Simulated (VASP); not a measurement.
# Driving VASP from ASE on CoPdO2, part 3 of 5

Do ASE scripts that read CoPdO2 from different structure formats give one answer, and do several routes find one equilibrium volume? All runs use PBEsol. Left out of this account: 1 further run (self-consistent run: a reference on another mesh). The start is a computed cell from the Materials Project.

VASP 6.6.1, plane waves and PAW; the level of theory is named at each step.

Still holding for the runs below: Oxides and halides of Co are often magnetic insulators, and a metal at this level, without U or exact exchange, may be an artefact.

So far. Step 3 (Total energy, forces and stress (PBEsol, through ASE) …): The energy lies -4.85 meV an atom from the first script, since this cell and mesh sample the zone at other points.

### Step 4. Full relaxation (PBEsol, through ASE)

This step: PBEsol, spin-polarised from a ferromagnetic start (one magnetic atom a cell); plane waves and PAW (Co, Pd, O) (VASP 6.6.1).

System of this step: CoPdO2. It takes space group R-3m (No. 166, trigonal). Conventional cell: a = 2.863 Å, b = 2.863 Å, c = 17.873 Å, α = 90.00°, β = 90.00°, γ = 120.00°. Co has 6 O at 1.92 Å nearest. Nearest to Pd lie 2 O at 2.01 Å. Nearest to O lie 3 Co at 1.92 Å and 1 Pd at 2.01 Å. Farther neighbours and most contacts between anions are not listed.

The start need not lie at this functional's minimum. ISIF = 3 frees volume, shape and positions, and EDIFFG sets the threshold on forces and stress at which the search stops.

run.py

```python
import numpy as np
from ase.calculators.vasp import Vasp
from ase import Atoms

atoms = Atoms(['Co', 'Pd', 'O', 'O'],
              cell=[[1.43168991, 2.47975966, 0.0], [-1.43168991, 2.47975966, 0.0], [0.0, -1.65317311, 5.95777158]],
              scaled_positions=[[0.5, 0.5, 0.5], [0.0, 0.0, 0.0], [0.887524, 0.887524, 0.662572], [0.112476, 0.112476, 0.337428]],
              pbc=True)

calc = Vasp(
    xc='pbesol',
    pp='PBE',
    prec='Accurate',
    encut=520,
    ediff=1e-06,
    nelm=100,
    ismear=-1,
    sigma=0.05,
    lreal=False,
    algo='Normal',
    nbands=25,
    ispin=2,
    lasph=True,
    lmaxmix=4,
    lorbit=11,
    lwave=False,
    lcharg=False,
    kpar=4,
    ibrion=2,
    nsw=60,
    isif=3,
    ediffg=-0.01,
    pp_version='64',
    setups={'Co': '', 'Pd': '', 'O': ''},
    kpts=(12, 12, 12),
    gamma=True,
    txt='vasp.out',
    magmom=[2.0, 0.0, 0.0, 0.0],
)
atoms.calc = calc

print("energy (eV):", round(atoms.get_potential_energy(), 6))
print("Fermi level (eV):", round(calc.get_fermi_level(), 4))
print("forces (eV/A):")
print(np.round(atoms.get_forces(), 4))
print("stress (GPa, Voigt, tension positive):", np.round(atoms.get_stress() * 160.21766, 3))
print("magnetic moment (muB):", round(atoms.get_magnetic_moment(), 3))
print("cell (A, degrees):", np.round(atoms.cell.cellpar(), 4))
print("volume (A^3):", round(atoms.get_volume(), 4))
print("positions:")
print(np.round(atoms.get_scaled_positions(), 5))
```

PAW data sets: Co, Pd and O (PBE family, release 64).

Run with:

```sh
export ASE_VASP_COMMAND="mpirun -np 4 vasp_std"
python run.py
```

What it wrote:

```text
energy (eV): -27.756352
Fermi level (eV): 8.1381
forces (eV/A):
[[ 0.     -0.      0.    ]
 [-0.      0.      0.    ]
 [-0.      0.     -0.0007]
 [-0.     -0.      0.0007]]
stress (GPa, Voigt, tension positive): [-0.014 -0.014  0.036 -0.    -0.    -0.   ]
magnetic moment (muB): -0.0
cell (A, degrees): [  2.8136   2.8136   6.101  103.3315 103.3315  60.    ]
volume (A^3): 40.3176
positions:
[[0.5     0.5     0.5    ]
 [0.      0.      0.     ]
 [0.88751 0.88751 0.66252]
 [0.11249 0.11249 0.33748]]
```

The job ended after 9.4 min (4 MPI ranks of AMD EPYC 7R43, shared host; peak memory 1.7 GiB).

ASE turned this into the INCAR:

```
ENCUT = 520.000000
SIGMA = 0.050000
EDIFF = 1.00e-06
EDIFFG = -1.00e-02
ALGO = Normal
GGA = PS
PREC = Accurate
IBRION = 2
ISIF = 3
ISMEAR = -1
ISPIN = 2
KPAR = 4
LMAXMIX = 4
LORBIT = 11
NBANDS = 25
NELM = 100
NSW = 60
MAGMOM = 1*2.0000 3*0.0000
LASPH = .TRUE.
LCHARG = .FALSE.
LWAVE = .FALSE.
LREAL = .FALSE.
```

The KPOINTS that ASE wrote:

```
KPOINTS created by Atomic Simulation Environment
0
Gamma
12 12 12
0 0 0
```

vasp.out:

```text
[banner, memory and clock lines left out]
running    4 mpi-ranks, on    1 nodes
 distrk:  each k-point on    1 cores,    4 groups
 distr:  one band on    1 cores,    1 groups

 POSCAR found type information on POSCAR CoPdO
 POSCAR found :  3 types and       4 ions
 [... a notice as in an earlier step ...]

 LDA part: xc-table for (Slater+PW92), standard interpolation
 POSCAR, INCAR and KPOINTS ok, starting setup
 FFT: planning ... GRIDC
 FFT: planning ... GRID_SOFT
 FFT: planning ... GRID
 WAVECAR not read
 entering main loop
       N       E                     dE             d eps       ncg     rms          rms(c)
DAV:   1     0.240175944692E+03    0.24018E+03   -0.14677E+04 18972   0.135E+03
DAV:   2    -0.145181183151E+02   -0.25469E+03   -0.22785E+03 20096   0.331E+02
DAV:   3    -0.329348540314E+02   -0.18417E+02   -0.17818E+02 22926   0.999E+01
DAV:   4    -0.332257686940E+02   -0.29091E+00   -0.29049E+00 21783   0.127E+01
DAV:   5    -0.332329474997E+02   -0.71788E-02   -0.71781E-02 24746   0.199E+00    0.291E+01
DAV:   6    -0.607993459379E+02   -0.27566E+02   -0.18045E+02 23782   0.151E+02    0.757E+01
DAV:   7    -0.338376158062E+02    0.26962E+02   -0.21929E+01 25908   0.744E+01    0.286E+01
DAV:   8    -0.281190259000E+02    0.57186E+01   -0.13457E+01 24199   0.105E+02    0.987E+00
DAV:   9    -0.279984217509E+02    0.12060E+00   -0.33633E+00 23765   0.150E+01    0.702E+00
DAV:  10    -0.276790188240E+02    0.31940E+00   -0.47440E-01 26250   0.119E+01    0.236E+00
DAV:  11    -0.276957729490E+02   -0.16754E-01   -0.11791E-01 21558   0.278E+00    0.129E+00
DAV:  12    -0.276958235690E+02   -0.50620E-04   -0.94121E-03 25074   0.152E+00    0.578E-01
DAV:  13    -0.276961363351E+02   -0.31277E-03   -0.23896E-03 26137   0.828E-01    0.159E-01
DAV:  14    -0.276960671875E+02    0.69148E-04   -0.48339E-04 24203   0.186E-01    0.905E-02
DAV:  15    -0.276960375178E+02    0.29670E-04   -0.21569E-04 28258   0.226E-01    0.432E-02
DAV:  16    -0.276960354080E+02    0.21098E-05   -0.30109E-05 20712   0.456E-02    0.277E-02
DAV:  17    -0.276960290765E+02    0.63315E-05   -0.77169E-06 27128   0.458E-02    0.691E-03
DAV:  18    -0.276960288889E+02    0.18757E-06   -0.12697E-06 11871   0.114E-02
   1 F= -.27696029E+02 E0= -.27689858E+02  d E =-.276960E+02  mag=     0.0000
 curvature:   0.00 expect dE= 0.000E+00 dE for cont linesearch  0.000E+00
 trial: gam= 0.00000 g(F)=  0.490E-02 g(S)=  0.266E+00 ort = 0.000E+00 (trialstep = 0.100E+01)
 search vector abs. value=  0.271E+00
 bond charge predicted
       N       E                     dE             d eps       ncg     rms          rms(c)
DAV:   1    -0.301744971566E+02   -0.24785E+01   -0.43579E+01 21440   0.669E+01    0.133E+01
DAV:   2    -0.279696844937E+02    0.22048E+01   -0.59629E+00 24170   0.329E+01    0.494E+00
DAV:   3    -0.282026179387E+02   -0.23293E+00   -0.25642E+00 24401   0.347E+01    0.850E+00
DAV:   4    -0.277136836342E+02    0.48893E+00   -0.27684E+00 26214   0.191E+01    0.192E+00
DAV:   5    -0.276716143132E+02    0.42069E-01   -0.10196E-01 27076   0.418E+00    0.103E+00
DAV:   6    -0.276654381083E+02    0.61762E-02   -0.18231E-02 25908   0.133E+00    0.443E-01
DAV:   7    -0.276632477676E+02    0.21903E-02   -0.60393E-03 24848   0.957E-01    0.934E-02
DAV:   8    -0.276632823879E+02   -0.34620E-04   -0.43029E-04 21152   0.178E-01    0.392E-02
DAV:   9    -0.276632821066E+02    0.28129E-06   -0.25971E-05 29330   0.496E-02    0.151E-02
DAV:  10    -0.276632827021E+02   -0.59551E-06   -0.39680E-06 17845   0.255E-02
   2 F= -.27663283E+02 E0= -.27657406E+02  d E =0.327462E-01  mag=    -0.0000
[...]
3 F= -.27761119E+02 E0= -.27755096E+02  d E =-.650905E-01  mag=     0.0000
[...]
4 F= -.27761122E+02 E0= -.27755101E+02  d E =-.650927E-01  mag=    -0.0000
[...]
5 F= -.27762136E+02 E0= -.27756151E+02  d E =-.101463E-02  mag=    -0.0000
[...]
6 F= -.27762210E+02 E0= -.27756238E+02  d E =-.108817E-02  mag=     0.0000
[...]
7 F= -.27762299E+02 E0= -.27756331E+02  d E =-.891329E-04  mag=     0.0000
 trial-energy change:   -0.000089  1 .order   -0.000085   -0.000321    0.000151
 step:   0.6651(harm=  0.6537)  dis= 0.00201  next Energy=   -27.762322 (dE=-0.112E-03)
 bond charge predicted
       N       E                     dE             d eps       ncg     rms          rms(c)
DAV:   1    -0.277623059439E+02   -0.64736E-05   -0.82155E-03 18918   0.575E-01    0.382E-02
DAV:   2    -0.277623232978E+02   -0.17354E-04   -0.18633E-04 22397   0.116E-01    0.293E-02
DAV:   3    -0.277623231879E+02    0.10989E-06   -0.28834E-05 24878   0.987E-02    0.219E-02
DAV:   4    -0.277623204808E+02    0.27071E-05   -0.99785E-06 20324   0.578E-02    0.833E-03
DAV:   5    -0.277623205063E+02   -0.25468E-07   -0.90695E-07  9950   0.111E-02
   8 F= -.27762321E+02 E0= -.27756352E+02  d E =-.110791E-03  mag=    -0.0000
 curvature:  -0.37 expect dE=-0.500E-06 dE for cont linesearch -0.326E-07
 trial: gam=-0.00135 g(F)=  0.482E-07 g(S)=  0.129E-05 ort =-0.577E-05 (trialstep = 0.903E+00)
 search vector abs. value=  0.136E-05
 reached required accuracy - stopping structural energy minimisation
```

OUTCAR, selected parts (step 4):

```text
  LATTYP: Found a trigonal (rhomboedric) cell.
 ALAT       =     6.1828814903
 COS(alpha) =     0.8927626488

The static configuration has the point symmetry D_3d.

 Found    189 irreducible k-points:

   NELECT =      31.0000    total number of electrons

 E-fermi :   8.1381

 spin component 1
 k-point     1 :       0.0000    0.0000    0.0000
  band No.  band energies     occupation
    ...
     12       6.3117      1.00000
     13       6.3117      1.00000
     14       6.5566      1.00000
     15       6.5566      1.00000
     16       7.0638      1.00000
     17      10.1987      0.00000
     18      10.1987      0.00000
     19      11.0701      0.00000
     20      14.3804      0.00000
     21      17.5770      0.00000
    ...

 k-point     2 :       0.0833    0.0000   -0.0000
  band No.  band energies     occupation
    ...
     12       6.2107      1.00000
     13       6.3173      1.00000
     14       6.6452      1.00000
     15       6.7649      1.00000
     16       7.0939      1.00000
     17      10.0126      0.00000
     18      10.1327      0.00000
     19      11.1858      0.00000
     20      14.7474      0.00000
     21      17.7725      0.00000
    ...

 k-point     3 :       0.1667   -0.0000    0.0000
  band No.  band energies     occupation
    ...
     12       5.8998      1.00000
     13       6.3025      1.00000
     14       6.7729      1.00000
     15       7.1408      1.00000
     16       7.1953      1.00000
     17       9.6284      0.00000
     18       9.9714      0.00000
     19      11.4282      0.00000
     20      15.6448      0.00000
     21      18.3121      0.00000
    ...

 k-point     4 :       0.2500    0.0000   -0.0000
  band No.  band energies     occupation
    ...
     12       6.2988      1.00000
     13       6.4418      1.00000
     14       6.8587      1.00000
     15       7.3362      1.00000
     16       7.3943      1.00000
     17       9.3343      0.00000
     18       9.8086      0.00000
     19      11.6082      0.00000
     20      16.7492      0.00000
     21      18.9255      0.00000
    ...

  Total        0.0034562      0.0034562     -0.0091289      0.0000000      0.0000000      0.0000000
  in kB        0.1373436      0.1373436     -0.3627717      0.0000000      0.0000000      0.0000000
  external PRESSURE =      -0.0293615 kB  Pullay stress =       0.0000000 kB

  energy-cutoff  :      520.00
  volume of cell :       40.32
      direct lattice vectors                 reciprocal lattice vectors
     1.406806273  2.436659936  0.000000000     0.355414963  0.205198925  0.056681726
    -1.406806273  2.436659936  0.000000000    -0.355414963  0.205198925  0.056681726
     0.000000000 -1.624439961  5.880790116     0.000000000 -0.000000000  0.170045178

 POSITION                                       TOTAL-FORCE (eV/Angst)
 -----------------------------------------------------------------------------------
      0.00000      1.62444      2.94040         0.000000     -0.000000      0.000000
      0.00000      4.87332      0.00000        -0.000000      0.000000      0.000000
      0.00000      3.24888      3.89616        -0.000000      0.000000     -0.000707
      0.00000     -0.00000      1.98463        -0.000000     -0.000000      0.000707
 -----------------------------------------------------------------------------------
    total drift:                                0.000000      0.000000     -0.000000

  FREE ENERGIE OF THE ION-ELECTRON SYSTEM (eV)
  ---------------------------------------------------
  free  energy   TOTEN  =       -27.7623205063 eV

  energy  without entropy=      -27.7503834521  energy(sigma->0) =      -27.75635198

 reached required accuracy - stopping structural energy minimisation

 total charge
# of ion       s       p       d       tot
------------------------------------------
    1        0.449   0.705   7.375   8.528
    2        0.481   0.495   8.462   9.438
    3        1.554   3.435   0.000   4.989
    4        1.554   3.435   0.000   4.989
--------------------------------------------------
tot          4.037   8.070  15.836  27.943

 magnetization (x)
# of ion       s       p       d       tot
------------------------------------------
    1       -0.000  -0.000  -0.000  -0.000
    2        0.000   0.000  -0.000   0.000
    3       -0.000   0.000   0.000   0.000
    4       -0.000   0.000   0.000   0.000
--------------------------------------------------
tot          0.000   0.000  -0.000  -0.000

[... 5 parts as in an earlier step ...]

[... 5 further parts left out ...]
```

CONTCAR:

```
Co Pd O
   1.00000000000000
     1.4068062725866617    2.4366599359724765    0.0000000000180512
    -1.4068062725866617    2.4366599359724765    0.0000000000180512
     0.0000000000000000   -1.6244399605473629    5.8807901157991829
  Co              Pd              O
     1     1     2
Direct
     0.5000000000000000    0.5000000000000000    0.5000000000000000
     1.0000000000000000    1.0000000000000000    0.0000000000000000
     0.8875079652739623    0.8875079652739623    0.6625238958219515
     0.1124920347260378    0.1124920347260378    0.3374761041780483
```

The run keeps the 12 symmetry operations of its start, so it cannot find a distortion of lower symmetry.

Step by step:

| step | energy less that of the first step (eV) | largest force (eV/Å) | pressure (GPa) | volume (Å³) |
| --- | --- | --- | --- | --- |
| 1 | 0.0000 | 0.2253 | -10.25 | 42.30 |
| 2 | 0.0327 | 0.4220 | 15.10 | 38.29 |
| 3 | -0.0651 | 0.0395 | -0.23 | 40.42 |
| 4 | -0.0651 | 0.0462 | 0.01 | 40.39 |
| 5 | -0.0661 | 0.0539 | 0.06 | 40.33 |
| 6 | -0.0662 | 0.0557 | 0.06 | 40.31 |
| 7 | -0.0663 | 0.0247 | -0.14 | 40.32 |
| 8 | -0.0663 | 0.0007 | 0.00 | 40.32 |

| conventional cell, symmetrised | before | after | change |
| --- | --- | --- | --- |
| a (Å) | 2.863 | 2.814 | -1.7 % |
| b (Å) | 2.863 | 2.814 | -1.7 % |
| c (Å) | 17.873 | 17.642 | -1.3 % |
| volume (Å³/atom) | 10.58 | 10.08 | -4.7 % |

The relaxed structure:

```cif
data_structure
_symmetry_space_group_name_H-M 'P 1'
_symmetry_Int_Tables_number 1
_cell_length_a 2.8136
_cell_length_b 2.8136
_cell_length_c 6.1010
_cell_angle_alpha 103.332
_cell_angle_beta 103.332
_cell_angle_gamma 60.000
_cell_volume 40.32
loop_
_atom_site_label
_atom_site_type_symbol
_atom_site_fract_x
_atom_site_fract_y
_atom_site_fract_z
_atom_site_occupancy
Co1 Co 0.50000 0.50000 0.50000 1
Pd2 Pd 0.00000 0.00000 0.00000 1
O3 O 0.88751 0.88751 0.66252 1
O4 O 0.11249 0.11249 0.33748 1
```

This step gave:

| Item | Value |
| --- | --- |
| electrons | 31 |
| bands | 25 |
| irreducible k points | 189 |
| free energy (TOTEN) | -27.76 eV |
| energy at zero smearing | -27.76 eV |
| Fermi energy | 8.138 eV |
| pressure | -0.002936 GPa |
| SCF cycles over all ionic steps | 67 |

The spin moment in the PAW sphere vanishes on all atoms.

It ends with a largest force of 0.001 eV/Å and a pressure of 0.00 GPa.

(Continued in part 4 of 5.)

[Lines on the potential files, build, host, timing and source positions are cut from VASP's logs without a mark.]

[Logs are printed without paths, hosts, clocks, repeated set-up lines and the standing remarks that a program may print on its own settings, such as how far it seeks lower states.]

[Hosts, paths, dates, database ids (printed as entryN), source tags and the programs' standing remarks are cut or masked in the printed files.]

[A measured line is paired with the nearest computed mode of its activity, which favours agreement.]

[In band tables of VASP the shares of atoms and orbitals are scaled to a sum of 1 inside the atoms' spheres.]
